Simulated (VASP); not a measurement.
# W in VASP: single point with r2SCAN

Aim: the single point of W with r2SCAN.

Everything below comes from runs of VASP 6.6.1. Logs are shortened: lines on timing, memory, paths and dates and some standing lists are left out, and cuts for length are marked.

## (1) The cell of the first run

The typed cell holds 2 atoms: a = 3.169 Å, b = 3.169 Å, c = 3.168 Å, α = 90.00°, β = 90.00°, γ = 90.00°.

## (2) Single point, r2SCAN

Input file POSCAR:

```
W
1.0
    0.0000049722     -3.1685885373     -0.0000107434
   -3.1686768608      0.0000049722     -0.0000576225
   -0.0000576225     -0.0000107434     -3.1684694239
W
2
Direct
    0.5000052927      0.4999982613      0.4999982415
   -0.0000052927      0.0000017387      0.0000017585
```

Input file INCAR.step1:

```
ALGO = Normal
EDIFF = 1E-4
ENCUT = 520
GGA = PE
ISMEAR = 0
LASPH = T
LCHARG = F
LREAL = F
LWAVE = T
NBANDS = 21
NELM = 100
PREC = Accurate
SIGMA = 0.15
```

Input file INCAR.step2:

```
ALGO = Normal
EDIFF = 1E-7
ENCUT = 520
ISIF = 2
ISMEAR = 0
ISTART = 1
LASPH = T
LCHARG = F
LMIXTAU = T
LREAL = F
LWAVE = F
METAGGA = R2SCAN
NBANDS = 21
NELM = 100
PREC = Accurate
SIGMA = 0.15
```

Input file KPOINTS:

```
k-points
0
Gamma
  10 10 10
```

Potentials or basis: VASP PAW PBE potentials, release 64 (W_sv).

Command:

```console
> cat potpaw_PBE.64/W_sv/POTCAR > POTCAR
> cp INCAR.step1 INCAR
> mpirun -np 1 vasp_std > vasp.out
> cp INCAR.step2 INCAR
> mpirun -np 1 vasp_std > vasp.out
```

OUTCAR:

```text
EDIFF = 1E-7
   ENCUT = 520
   ISIF = 2
   ISMEAR = 0
   ISTART = 1
   LASPH = T
   LREAL = F
   METAGGA = R2SCAN
   NELM = 100
   PREC = Accurate

 ion  position               nearest neighbor table
   1  0.500  0.500  0.500-   2 2.74   2 2.74   2 2.74   2 2.74   2 2.74   2 2.74   2 2.74   2 2.74

   2  1.000  0.000  0.000-   1 2.74   1 2.74   1 2.74   1 2.74   1 2.74   1 2.74   1 2.74   1 2.74

  LATTYP: Found a simple monoclinic cell.
 ALAT       =     3.1684694244
 B/A-ratio  =     1.0000375932
 C/A-ratio  =     1.0000654691
 COS(beta)  =    -0.0000363713

  Lattice vectors:

 A1 = (  -0.0000576225,  -0.0000107434,  -3.1684694239)
 A2 = (  -0.0000049722,   3.1685885373,   0.0000107434)
 A3 = (   3.1686768608,  -0.0000049722,   0.0000576225)

Analysis of symmetry for initial positions (statically):
=====================================================================
 Subroutine PRICEL returns:
 Original cell was already a primitive cell.

 Routine SETGRP: Setting up the symmetry group for a
 simple monoclinic supercell.

 Subroutine GETGRP returns: Found  4 space group operations
 (whereof  2 operations were pure point group operations)
 out of a pool of  4 trial point group operations.

The static configuration has the point symmetry C_2 .
 The point group associated with its full space group is C_2h.

Analysis of symmetry for dynamics (positions and initial velocities):
=====================================================================
 Subroutine PRICEL returns:
 Original cell was already a primitive cell.

 Routine SETGRP: Setting up the symmetry group for a
 simple monoclinic supercell.

 Subroutine GETGRP returns: Found  4 space group operations
 (whereof  2 operations were pure point group operations)
 out of a pool of  4 trial point group operations.

The dynamic configuration has the point symmetry C_2 .
 The point group associated with its full space group is C_2h.

 Subroutine INISYM returns: Found  4 space group operations
 (whereof  2 operations are pure point group operations),
 and found     1 'primitive' translations

----------------------------------------------------------------------------------------

                                     Primitive cell

  volume of cell :      31.8122

  direct lattice vectors                    reciprocal lattice vectors
[... 77 lines left out ...]
 SYSTEM =  unknown system
   PREC   = accura    normal or accurate (medium, high low for compatibility)
   ISTART =      1    job   : 0-new  1-cont  2-samecut
   ICHARG =      0    charge: 1-file 2-atom 10-const
   ISPIN  =      1    spin polarized calculation?
   LNONCOLLINEAR =      F non collinear calculations
   LSORBIT =      F    spin-orbit coupling
   LASPH  =      T    aspherical Exc in radial PAW
   ENCUT  =  520.0 eV  38.22 Ry    6.18 a.u.   5.89  5.89  5.89*2*pi/ulx,y,z
   NELM   =    100;   NELMIN=  2; NELMDL=  0     # of ELM steps
   EDIFF  = 0.1E-06   stopping-criterion for ELM
   LREAL  =      F    real-space projection
   EDIFFG = 0.1E-05   stopping-criterion for IOM
   NSW    =      0    number of steps for IOM
   IBRION =     -1    ionic relax: 0-MD 1-quasi-New 2-CG
   NFREE  =      0    steps in history (QN), initial steepest desc. (CG)
   ISIF   =      2    stress and relaxation
   ISYM   =      2    0-nonsym 1-usesym 2-fastsym
   POTIM  = 0.5000    time-step for ionic-motion
   TEBEG  =    0.0;   TEEND  =   0.0 temperature during run
   PSTRESS=    0.0 pullay stress
   NELECT =      28.0000    total number of electrons
   NUPDOWN=      -1.0000    fix difference up-down
   EMIN   =  10.00;   EMAX   =-10.00  energy-range for DOS
   EFERMI =   0.00;   METHOD = LEGACY
   ISMEAR =     0;   SIGMA  =   0.15  broadening in eV -4-tet -1-fermi 0-gaus
   EFERMI_NEDOS =   21; number of points for ismear=-14 and -15
   IALGO  =     38    algorithm
   IMIX   =      4    mixing-type and parameters
     AMIX     =   0.40;   BMIX     =  1.00
     AMIX_MAG =   1.60;   BMIX_MAG =  1.00
  volume/ion in A,a.u.               =      15.91       107.34
  Fermi-wavevector in a.u.,A,eV,Ry     =   1.568904  2.964799 33.490198  2.461460
  Thomas-Fermi vector in A             =   2.670866
   LORBIT       =      0    0 simple, 1 ext, 2 COOP (PROOUT), +10 PAW based schemes
   METAGGA = R2SCAN    functional components
   LHFCALC =     F    Hartree Fock is set to
   AEXX    =    0.0000 exact exchange contribution
   IVDW    =     0    specifies the selected vdW correction
   LEPSILON=     F    determine dielectric tensor
   LRPA    =     F    only Hartree local field effects (RPA)
 non-spin polarized calculation
 Gauss-broadening in eV      SIGMA  =   0.15
  energy-cutoff  :      520.00
  volume of cell :       31.81
 maximum number of plane-waves:       877
 NGX is ok and might be reduce to    24
   NGX = 11   NGY = 11   NGZ = 11

 number of electron      27.9999998 magnetization

 Free energy of the ion-electron system (eV)
  ---------------------------------------------------
  ext. energy  EPLUGINS =         0.00000000
  ---------------------------------------------------
  free energy    TOTEN  =      -102.71298050 eV

  energy without entropy =     -102.70615845  energy(sigma->0) =     -102.70956947

 E-fermi :  11.2593     XC(G=0): -14.9384

 val. band max:       11.0855583592   @ k =   0.5000  -0.0000   0.1000
 cond. band min:      11.2947789824   @ k =   0.1000   0.1000   0.5000
 fundamental gap:      0.2092206232
 Fermi energy:        11.2593223005

 k-point     1 :       0.0000    0.0000    0.0000
  band No.  band energies     occupation
      1     -64.8826      2.00000
      2     -64.6234      2.00000
      3     -28.6939      2.00000
      4     -28.6938      2.00000
      5     -28.6936      2.00000
      6     -27.7473      2.00000
[... 565 lines left out ...]
     20      16.1663      0.00000
     21      23.8580      0.00000

 [... further k-points ...]
[... 5 lines left out ...]
  --------------------------------------------------------------------------------------
  -------------------------------------------------------------------------------------
  Total        0.2401240      0.2422022      0.2451679     -0.0000008      0.0000017     -0.0011586
  in kB       12.0935220     12.1981876     12.3475545     -0.0000383      0.0000833     -0.0583516
  external PRESSURE =      12.2130881 kB  Pullay stress =       0.0000000 kB

 VOLUME and BASIS-vectors are now :
 -----------------------------------------------------------------------------
  energy-cutoff  :      520.00
  volume of cell :       31.81
      direct lattice vectors                 reciprocal lattice vectors
     0.000004972 -3.168588537 -0.000010743    -0.000000495 -0.315597935  0.000001070
    -3.168676861  0.000004972 -0.000057622    -0.315589138 -0.000000495  0.000005739
    -0.000057622 -0.000010743 -3.168469424     0.000005739  0.000001070 -0.315609800

 POSITION                                       TOTAL-FORCE (eV/Angst)
 -----------------------------------------------------------------------------------
     -1.58436     -1.58431     -1.58426        -0.000000      0.000508      0.000000
     -0.00000     -3.16857     -0.00002         0.000000     -0.000508     -0.000000
 -----------------------------------------------------------------------------------
    total drift:                               -0.005434      0.007625     -0.005492

  FREE ENERGIE OF THE ION-ELECTRON SYSTEM (eV)
  ---------------------------------------------------
  free  energy   TOTEN  =      -102.7129804951 eV

  energy  without entropy=     -102.7061584547  energy(sigma->0) =     -102.70956947
```

OUTCAR.step1:

```text
EDIFF = 1E-4
   ENCUT = 520
   GGA = PE
   ISMEAR = 0
   LASPH = T
[... 803 lines left out ...]
 -----------------------------------------------------------------------------------
     -1.58436     -1.58431     -1.58426        -0.000000      0.000496      0.000000
     -0.00000     -3.16857     -0.00002         0.000000     -0.000496     -0.000000
 -----------------------------------------------------------------------------------
    total drift:                               -0.005376      0.007540     -0.005431

  FREE ENERGIE OF THE ION-ELECTRON SYSTEM (eV)
  ---------------------------------------------------
  free  energy   TOTEN  =       -25.9105127878 eV

  energy  without entropy=      -25.9025133409  energy(sigma->0) =      -25.90651306
```

It took 5.2 min on 1 thread of AMD EPYC 9R45 (Zen 5), shared host; peak memory 0.24 GiB.

Results:

```
Free energy            : -102.7130 eV
Pressure               : 1.2 GPa
Band gap on the k mesh : zero (bands 14 and 15 overlap by 1.10 eV)
```

Caveat: the PAW data sets were made with another functional, which shifts forces and pressure a little; spin-orbit coupling is left out, which moves the levels of the heavy elements.
